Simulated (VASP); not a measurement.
**Shielding tensors and field gradients of SnF2**

Aim: NMR shielding tensors and field gradients of SnF2. The cell has space group P2_12_12_1. The start is a cell from a database of measured crystal structures.

Method: LDA; plane waves and PAW (Sn_d, F), in the first sound run; inputs show where later runs differ, in VASP 6.6.1.

Report form: the programs' logs are mostly left out.

### 1. Starting point

Symmetry: P2_12_12_1, No. 19, orthorhombic system. The conventional cell has a = 4.989 Å, b = 5.139 Å, c = 8.478 Å, α = 90.00°, β = 90.00°, γ = 90.00°. Sn has 4 F at 1.89 to 2.41 Å nearest. Nearest to F lie 2 Sn at 2.40 to 2.41 Å. F has 2 Sn at 1.89 to 2.26 Å nearest. Farther neighbours and most contacts between anions are not listed.

As a file:

```xyz
12
Lattice="4.9889 0.0000 0.0000 0.0000 5.1392 0.0000 0.0000 0.0000 8.4777" Properties=species:S:1:pos:R:3 pbc="T T T"
Sn    3.6219    2.6878    3.1367
Sn    3.8614    2.4514    7.3756
Sn    1.1275    5.0210    5.3410
Sn    1.3670    0.1182    1.1021
F     3.1031    3.6077    0.9749
F     4.3803    1.5315    5.2138
F     0.6086    4.1011    7.5028
F     1.8858    1.0381    3.2639
F     2.2899    3.4073    4.2728
F     0.2045    1.7319    0.0339
F     4.7844    4.3015    4.2049
F     2.6990    0.8377    8.4438
```

### 2. Ground state

The next steps need an insulator, so the gap is checked first.

File INCAR:

```
SYSTEM = SnF2
PREC = Accurate
ENCUT = 520
EDIFF = 1E-07
NELM = 100
ISMEAR = 0
SIGMA = 0.01
LREAL = .FALSE.
ALGO = Normal
GGA = CA
NBANDS = 69
LORBIT = 11
LWAVE = .FALSE.
LCHARG = .FALSE.
KPAR = 4
```

File POSCAR:

```
SnF2
1.0
    4.9889000000      0.0000000000      0.0000000000
    0.0000000000      5.1392000000      0.0000000000
    0.0000000000      0.0000000000      8.4777000000
Sn F
4 8
Direct
    0.7260000000      0.5230000000      0.3700000000
    0.7740000000      0.4770000000      0.8700000000
    0.2260000000      0.9770000000      0.6300000000
    0.2740000000      0.0230000000      0.1300000000
    0.6220000000      0.7020000000      0.1150000000
    0.8780000000      0.2980000000      0.6150000000
    0.1220000000      0.7980000000      0.8850000000
    0.3780000000      0.2020000000      0.3850000000
    0.4590000000      0.6630000000      0.5040000000
    0.0410000000      0.3370000000      0.0040000000
    0.9590000000      0.8370000000      0.4960000000
    0.5410000000      0.1630000000      0.9960000000
```

File KPOINTS:

```
Automatic mesh
0
Gamma
4 4 3
0 0 0
```

Potentials, in the order of the species: Sn_d and F (PBE family, release 64).

On the command line:

```
> mpirun -np 4 vasp_std
```

Run time: 47 s. Hardware: 4 MPI ranks of AMD EPYC 9R45, shared host; peak memory 1.4 GiB; 3 min of CPU time.

The gap is read on the k-mesh alone, so it is an upper bound where the band edges lie off the mesh. The PAW data sets were made with PBE, though LDA sets exist; this is a small mismatch.

A gap read on the k-mesh alone can miss the band edges.

This step gave:

* free energy (TOTEN): -61.7064 eV
* Fermi energy: 2.288 eV
* pressure: 3.311 GPa
* gap on the k-mesh: 2.786 eV
* least direct gap on the k-mesh: 3.217 eV

The cell has a gap of 2.79 eV on this mesh and a pressure of +3.3 GPa, which holds the misfit of the given cell and coordinates with this functional, and any error of cutoff, mesh and data sets. Spin-orbit coupling is left out, which can shift or reorder these edges. Forces of up to 3.2 eV/Å remain in these settings, so the given coordinates are far from this level's minimum.

### 3. Shielding tensors

This step: chemical shifts by linear response (GIPAW), LDA; plane waves and PAW (Sn_d, F) (VASP 6.6.1).

LCHIMAG computes the induced currents by linear response. It needs tightly converged orbitals and a cutoff well above the default; LEFG adds the field gradients at no cost.

File INCAR:

```
SYSTEM = SnF2
PREC = Accurate
ENCUT = 520
EDIFF = 1E-08
NELM = 100
ISMEAR = 0
SIGMA = 0.01
LREAL = Auto
ALGO = Normal
GGA = CA
NBANDS = 69
LWAVE = .FALSE.
LCHARG = .FALSE.
KPAR = 4
LCHIMAG = .TRUE.
LEFG = .TRUE.
DQ = 0.001
ICHIBARE = 1
LNMR_SYM_RED = .TRUE.
```

POSCAR is that of step 2.

File KPOINTS:

```
Automatic mesh
0
Gamma
6 6 4
0 0 0
```

PAW data sets: Sn_d and F (LDA family, release 64).

On the command line:

```
> mpirun -np 4 vasp_std
```

The job ended after 65 min (4 MPI ranks; peak memory 11 GiB).

The atoms bear forces, and field gradients depend strongly on their positions. Spin-orbit coupling is left out, which changes shieldings on and beside heavy atoms by much.

Numbers from this step:

| Quantity | Value |
| --- | --- |
| free energy (TOTEN) | -61.2795 eV |
| Fermi energy | 2.349 eV |
| pressure | 3.314 GPa |
| gap on the k-mesh | 2.785 eV |
| least direct gap on the k-mesh | 3.215 eV |

Valence and core; the G = 0 term is that of a spherical sample. NMR shielding, by row:

```csv
atom,isotropic shielding (ppm),span (ppm),skew,isotropic shielding without the G = 0 term (ppm)
Sn1,3480,757.1,0.5709,3472
Sn2,3480,757.1,0.5709,3472
Sn3,3480,757.1,0.5709,3472
Sn4,3480,757.1,0.5709,3472
F5,83.68,135.3,-0.2431,75.99
F6,83.68,135.3,-0.2431,75.99
F7,83.68,135.3,-0.2431,75.99
F8,83.68,135.3,-0.2431,75.99
F9,177.5,230.8,0.4318,169.8
F10,177.5,230.8,0.4318,169.8
F11,177.5,230.8,0.4318,169.8
F12,177.5,230.8,0.4318,169.8
```

Ordered as |Vzz| ≥ |Vxx| ≥ |Vyy|, the program's way. Electric field gradients, by row:

```csv
atom,Vxx (V/Å²),Vyy (V/Å²),Vzz (V/Å²),asymmetry
Sn1,163.2,133.1,-296.3,0.102
Sn2,163.2,133.1,-296.3,0.102
Sn3,163.2,133.1,-296.3,0.102
Sn4,163.2,133.1,-296.3,0.102
F5,44.11,3.716,-47.83,0.845
F6,44.11,3.716,-47.83,0.845
F7,44.11,3.716,-47.83,0.845
F8,44.11,3.716,-47.83,0.845
F9,-64.44,-39.41,103.8,0.241
F10,-64.44,-39.41,103.8,0.241
F11,-64.44,-39.41,103.8,0.241
F12,-64.44,-39.41,103.8,0.241
```

### 4. Outcome

```yaml
sn_isotropic_shielding: 3479.9 ppm
f_isotropic_shielding: 83.7, 177.5 ppm
```

At LDA the isotropic shieldings are Sn 3479.9 ppm; F 83.7, 177.5 ppm. The widest tensor is that of Sn1, with a span (largest less smallest principal value) of 757 ppm. The largest field gradient is Vzz = -296 V/Å² at Sn1. Shifts were not obtained, since a shift is the shielding of a reference compound, computed alike, less these values; differences between sites of one element need no reference, and the more shielded site has the lower shift. The G = 0 term is the part set by the sample's shape, taken here for a sphere. Spin-orbit effects on the shifts of and near heavy atoms are left out. No finer mesh was run, so convergence in it isn't shown. The cell has space group P2_12_12_1. The given cell is kept, although it stands at +3.3 GPa at LDA and ENCUT = 520 eV, which holds the mismatch of the given cell with this functional, any error of the entry itself and any basis-set error. The atoms weren't relaxed and carry forces of up to 3.2 eV/Å at LDA in the first shielding run, so the numbers belong to the given coordinates, and a relaxation would change them. So large a force or stress means that the given cell is far from the equilibrium of this level, whether by faulty coordinates, another magnetic state or phase, or the functional; the values can't be taken for those of the compound at rest.

[Lines on the potential files, build, host, timing and source positions are cut from VASP's logs without a mark.]

[Logs are printed without paths, hosts, clocks, repeated set-up lines and the standing remarks that a program may print on its own settings, such as how far it seeks lower states.]

[Hosts, paths, dates, database ids (printed as entryN), source tags and the programs' standing remarks are cut or masked in the printed files.]
